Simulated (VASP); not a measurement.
# Na3Ga (P1) in VASP: further runs

The runs below take Na3Ga through single point, with PBEsol.

All numbers are computed with VASP 6.6.1; they aren't measurements. Logs are shortened: lines on timing, memory, paths and dates and some standing lists are left out, and cuts for length are marked.

## (1) The cell of the first run

The typed cell holds 4 atoms: a = 4.840 Å, b = 4.840 Å, c = 4.840 Å, α = 90.00°, β = 90.00°, γ = 90.00°.

## (2) Single point, PBEsol

INCAR reads:

```
PREC = Accurate
ENCUT = 500
EDIFF = 1E-6
ISMEAR = -1
SIGMA = 0.15
LREAL = F
LASPH = T
NELM = 120
ALGO = Normal
ISIF = 2
LWAVE = F
LCHARG = F
GGA = PS
NBANDS = 25
GGA_COMPAT = F
```

KPOINTS reads:

```
Automatic mesh
0
Gamma
  3 3 3
```

POSCAR reads:

```
Na3Ga
1.0
    4.8399698318      0.0000000000      0.0000000000
    0.0000000000      4.8399698318      0.0000000000
    0.0000000000      0.0000000000      4.8399698318
Na Ga
3 1
Direct
    0.4871800000      0.9921300000      0.5029400000
    0.0155800000      0.4979400000      0.5122100000
    0.5085100000      0.5095300000      0.0144600000
    0.9856700000      0.0022800000      0.0076100000
```

Potentials or basis: VASP PAW PBE potentials, release 64 (Na_pv, Ga_d).

Launch:

```bash
> cat potpaw_PBE.64/Na_pv/POTCAR potpaw_PBE.64/Ga_d/POTCAR > POTCAR
> mpirun -np 1 vasp_std > vasp.out
```

OUTCAR:

```text
PREC = Accurate
   ENCUT = 500
   EDIFF = 1E-6
   ISMEAR = -1
   LREAL = F
   LASPH = T
   NELM = 120
   ISIF = 2
   GGA = PS

 ion  position               nearest neighbor table
   1  0.487  0.992  0.503-
   2  0.016  0.498  0.512-
   3  0.509  0.510  0.014-
   4  0.986  0.002  0.008-

  LATTYP: Found a simple cubic cell.
 ALAT       =     4.8399698318

  Lattice vectors:

 A1 = (   4.8399698318,   0.0000000000,   0.0000000000)
 A2 = (   0.0000000000,   4.8399698318,   0.0000000000)
 A3 = (   0.0000000000,   0.0000000000,   4.8399698318)

Analysis of symmetry for initial positions (statically):
=====================================================================
 Subroutine PRICEL returns:
 Original cell was already a primitive cell.

 Routine SETGRP: Setting up the symmetry group for a
 simple cubic supercell.

 Subroutine GETGRP returns: Found  1 space group operations
 (whereof  1 operations were pure point group operations)
 out of a pool of 48 trial point group operations.

The static configuration has the point symmetry C_1 .

Analysis of symmetry for dynamics (positions and initial velocities):
=====================================================================
 Subroutine PRICEL returns:
 Original cell was already a primitive cell.

 Routine SETGRP: Setting up the symmetry group for a
 simple cubic supercell.

 Subroutine GETGRP returns: Found  1 space group operations
 (whereof  1 operations were pure point group operations)
 out of a pool of 48 trial point group operations.

The dynamic configuration has the point symmetry C_1 .

 Subroutine INISYM returns: Found  1 space group operations
 (whereof  1 operations are pure point group operations),
 and found     1 'primitive' translations

----------------------------------------------------------------------------------------

                                     Primitive cell

  volume of cell :     113.3778

  direct lattice vectors                    reciprocal lattice vectors
[... 70 lines left out ...]
 SYSTEM =  unknown system
   PREC   = accura    normal or accurate (medium, high low for compatibility)
   ISTART =      0    job   : 0-new  1-cont  2-samecut
   ICHARG =      2    charge: 1-file 2-atom 10-const
   ISPIN  =      1    spin polarized calculation?
   LNONCOLLINEAR =      F non collinear calculations
   LSORBIT =      F    spin-orbit coupling
   LASPH  =      T    aspherical Exc in radial PAW
   ENCUT  =  500.0 eV  36.75 Ry    6.06 a.u.   8.82  8.82  8.82*2*pi/ulx,y,z
   NELM   =    120;   NELMIN=  2; NELMDL= -5     # of ELM steps
   EDIFF  = 0.1E-05   stopping-criterion for ELM
   LREAL  =      F    real-space projection
   EDIFFG = 0.1E-04   stopping-criterion for IOM
   NSW    =      0    number of steps for IOM
   IBRION =     -1    ionic relax: 0-MD 1-quasi-New 2-CG
   NFREE  =      0    steps in history (QN), initial steepest desc. (CG)
   ISIF   =      2    stress and relaxation
   ISYM   =      2    0-nonsym 1-usesym 2-fastsym
   POTIM  = 0.5000    time-step for ionic-motion
   TEBEG  =    0.0;   TEEND  =   0.0 temperature during run
   PSTRESS=    0.0 pullay stress
   NELECT =      34.0000    total number of electrons
   NUPDOWN=      -1.0000    fix difference up-down
   EMIN   =  10.00;   EMAX   =-10.00  energy-range for DOS
   EFERMI =   0.00;   METHOD = LEGACY
   ISMEAR =    -1;   SIGMA  =   0.15  broadening in eV -4-tet -1-fermi 0-gaus
   EFERMI_NEDOS =   21; number of points for ismear=-14 and -15
   IALGO  =     38    algorithm
   IMIX   =      4    mixing-type and parameters
     AMIX     =   0.40;   BMIX     =  1.00
     AMIX_MAG =   1.60;   BMIX_MAG =  1.00
  volume/ion in A,a.u.               =      28.34       191.28
  Fermi-wavevector in a.u.,A,eV,Ry     =   1.095784  2.070732 16.337109  1.200744
  Thomas-Fermi vector in A             =   2.232115
   LORBIT       =      0    0 simple, 1 ext, 2 COOP (PROOUT), +10 PAW based schemes
   GGA     = PS    functional components
   LHFCALC =     F    Hartree Fock is set to
   AEXX    =    0.0000 exact exchange contribution
   IVDW    =     0    specifies the selected vdW correction
   LEPSILON=     F    determine dielectric tensor
   LRPA    =     F    only Hartree local field effects (RPA)
 non-spin polarized calculation
  energy-cutoff  :      500.00
  volume of cell :      113.38
 maximum number of plane-waves:      2897
   NGX = 17   NGY = 17   NGZ = 17

 number of electron      33.9999992 magnetization

 Free energy of the ion-electron system (eV)
  ---------------------------------------------------
  ext. energy  EPLUGINS =         0.00000000
  ---------------------------------------------------
  free energy    TOTEN  =        -7.66670987 eV

  energy without entropy =       -7.62233862  energy(sigma->0) =       -7.64452425

 E-fermi :   1.1613     XC(G=0):  -7.7316

 val. band max:        1.0064297168   @ k =   0.0000   0.0000   0.0000
 cond. band min:       1.9983100674   @ k =   0.0000   0.0000   0.0000
 fundamental gap:      0.9918803507
 Fermi energy:         1.1613489811

 k-point     1 :       0.0000    0.0000    0.0000
  band No.  band energies     occupation
      1     -23.2294      2.00000
      2     -23.2281      2.00000
      3     -23.2227      2.00000
      4     -23.1486      2.00000
      5     -23.1481      2.00000
      6     -23.1467      2.00000
[... 381 lines left out ...]
     24       8.7766      0.00000
     25       8.8225      0.00000

------------------------ aborting loop because EDIFF is reached ----------------------------------------

  FORCE on cell =-STRESS in cart. coord.  units (eV):
  Direction    XX          YY          ZZ          XY          YZ          ZX
  --------------------------------------------------------------------------------------
  -------------------------------------------------------------------------------------
  Total       -0.8006909     -0.7554054     -0.8067720      0.0199082      0.0074257     -0.0146675
  in kB      -11.3148162    -10.6748733    -11.4007498      0.2813291      0.1049354     -0.2072706
  external PRESSURE =     -11.1301464 kB  Pullay stress =       0.0000000 kB

 VOLUME and BASIS-vectors are now :
 -----------------------------------------------------------------------------
  energy-cutoff  :      500.00
  volume of cell :      113.38
      direct lattice vectors                 reciprocal lattice vectors
     4.839969832  0.000000000  0.000000000     0.206612858  0.000000000  0.000000000
     0.000000000  4.839969832  0.000000000     0.000000000  0.206612858  0.000000000
     0.000000000  0.000000000  4.839969832     0.000000000  0.000000000  0.206612858

 POSITION                                       TOTAL-FORCE (eV/Angst)
 -----------------------------------------------------------------------------------
      2.35794      4.80188      2.43421         0.082920      0.093413      0.043526
      0.07541      2.41001      2.47908        -0.153988     -0.021667      0.005659
      2.46117      2.46611      0.06999        -0.002769     -0.067854     -0.055341
      4.77061      0.01104      0.03683         0.073837     -0.003893      0.006156
 -----------------------------------------------------------------------------------
    total drift:                                0.001033     -0.002315      0.000495

  FREE ENERGIE OF THE ION-ELECTRON SYSTEM (eV)
  ---------------------------------------------------
  free  energy   TOTEN  =        -7.6667098684 eV

  energy  without entropy=       -7.6223386227  energy(sigma->0) =       -7.64452425
```

stdout:

```text
POSCAR found type information on POSCAR NaGa
 POSCAR found :  2 types and       4 ions
 scaLAPACK will be used
 -----------------------------------------------------------------------------
|                                                                             |
|                                                                             |
|     You enforced a specific xc type in the INCAR file but a different       |
|     I HOPE YOU KNOW WHAT YOU ARE DOING!                                     |
|                                                                             |
 -----------------------------------------------------------------------------

 LDA part: xc-table for (Slater+PW92), standard interpolation
 POSCAR, INCAR and KPOINTS ok, starting setup
 FFT: planning ... GRIDC
 FFT: planning ... GRID_SOFT
 FFT: planning ... GRID
 WAVECAR not read
 entering main loop
```

It took 16 s on 1 thread of AMD EPYC 9R45 (Zen 5), shared host; peak memory 0.18 GiB.

Results:

| Property | Result |
| --- | --- |
| Free energy | -7.6667 eV |
| Pressure | -1.1 GPa |
| Largest force | 0.156 eV/Å |
| Band gap on the k mesh | zero (band 17 reaches 2.39 eV, above the bottom of band 18 at 0.71 eV) |

Forces on the atoms (eV/Å):
```
Na   0.083  0.093  0.044
Na  -0.154 -0.022  0.006
Na  -0.003 -0.068 -0.055
Ga   0.074 -0.004  0.006
```

Levels at points of the mesh, in eV from the Fermi level:
```tsv
k point	band 14	band 15	band 16	band 17	band 18	band 19	band 20	band 21
(0.00, 0.00, 0.00)	-14.60	-6.09	-0.15	0.84	0.84	0.84	3.21	3.22
```

Caveat: the k points lie up to 0.43 Å⁻¹ apart; the PAW data sets were made with another functional, which shifts forces and pressure a little.

## (3) Single point, PBEsol

This run uses another cell than the first one, of 28.06 Å³/atom, 0.990 times its volume.

INCAR reads:

```
SYSTEM = Na3Ga
PREC = Accurate
ENCUT = 500
EDIFF = 1E-6
ISMEAR = -1
SIGMA = 0.15
LREAL = .False.
LASPH = .True.
NELM = 120
ALGO = Normal
ISIF = 2
LWAVE = .False.
LCHARG = .False.
GGA = PS
NBANDS = 25
GGA_COMPAT = .False.
```

KPOINTS reads:

```
regular mesh
0
Gamma
  3 3 3
  0 0 0
```

POSCAR reads:

```
Na3Ga
1.0
    4.8238633239      0.0000000000      0.0000000000
    0.0000000000      4.8238633239      0.0000000000
    0.0000000000      0.0000000000      4.8238633239
Na Ga
3 1
Direct
    0.4871800000      0.9921300000      0.5029400000
    0.0155800000      0.4979400000      0.5122100000
    0.5085100000      0.5095300000      0.0144600000
    0.9856700000      0.0022800000      0.0076100000
```

Potentials or basis: VASP PAW PBE potentials, release 64 (Na_pv, Ga_d).

Launch:

```bash
> cat potpaw_PBE.64/Na_pv/POTCAR potpaw_PBE.64/Ga_d/POTCAR > POTCAR
> mpirun -np 1 vasp_std > vasp.out
```

Run time: 16 s. Hardware: 1 thread of AMD EPYC 9R45 (Zen 5), shared host; peak memory 0.18 GiB.

Results (log left out):

- Free energy: -7.6741 eV
- Pressure: -1.0 GPa
- Largest force: 0.157 eV/Å
- Band gap on the k mesh: zero (band 17 reaches 2.44 eV, above the bottom of band 18 at 0.74 eV)

Forces on the atoms (eV/Å):
```
Na   0.084  0.095  0.045
Na  -0.156 -0.022  0.006
Na  -0.004 -0.069 -0.056
Ga   0.075 -0.003  0.006
```

Levels at points of the mesh, in eV from the Fermi level:
```csv
k point,band 15,band 16,band 17,band 18,band 19,band 20
"(0.00, 0.00, 0.00)",-6.12,-0.14,0.84,0.84,0.85,3.22
```

Caveat: the k points lie up to 0.43 Å⁻¹ apart; the PAW data sets were made with another functional, which shifts forces and pressure a little.
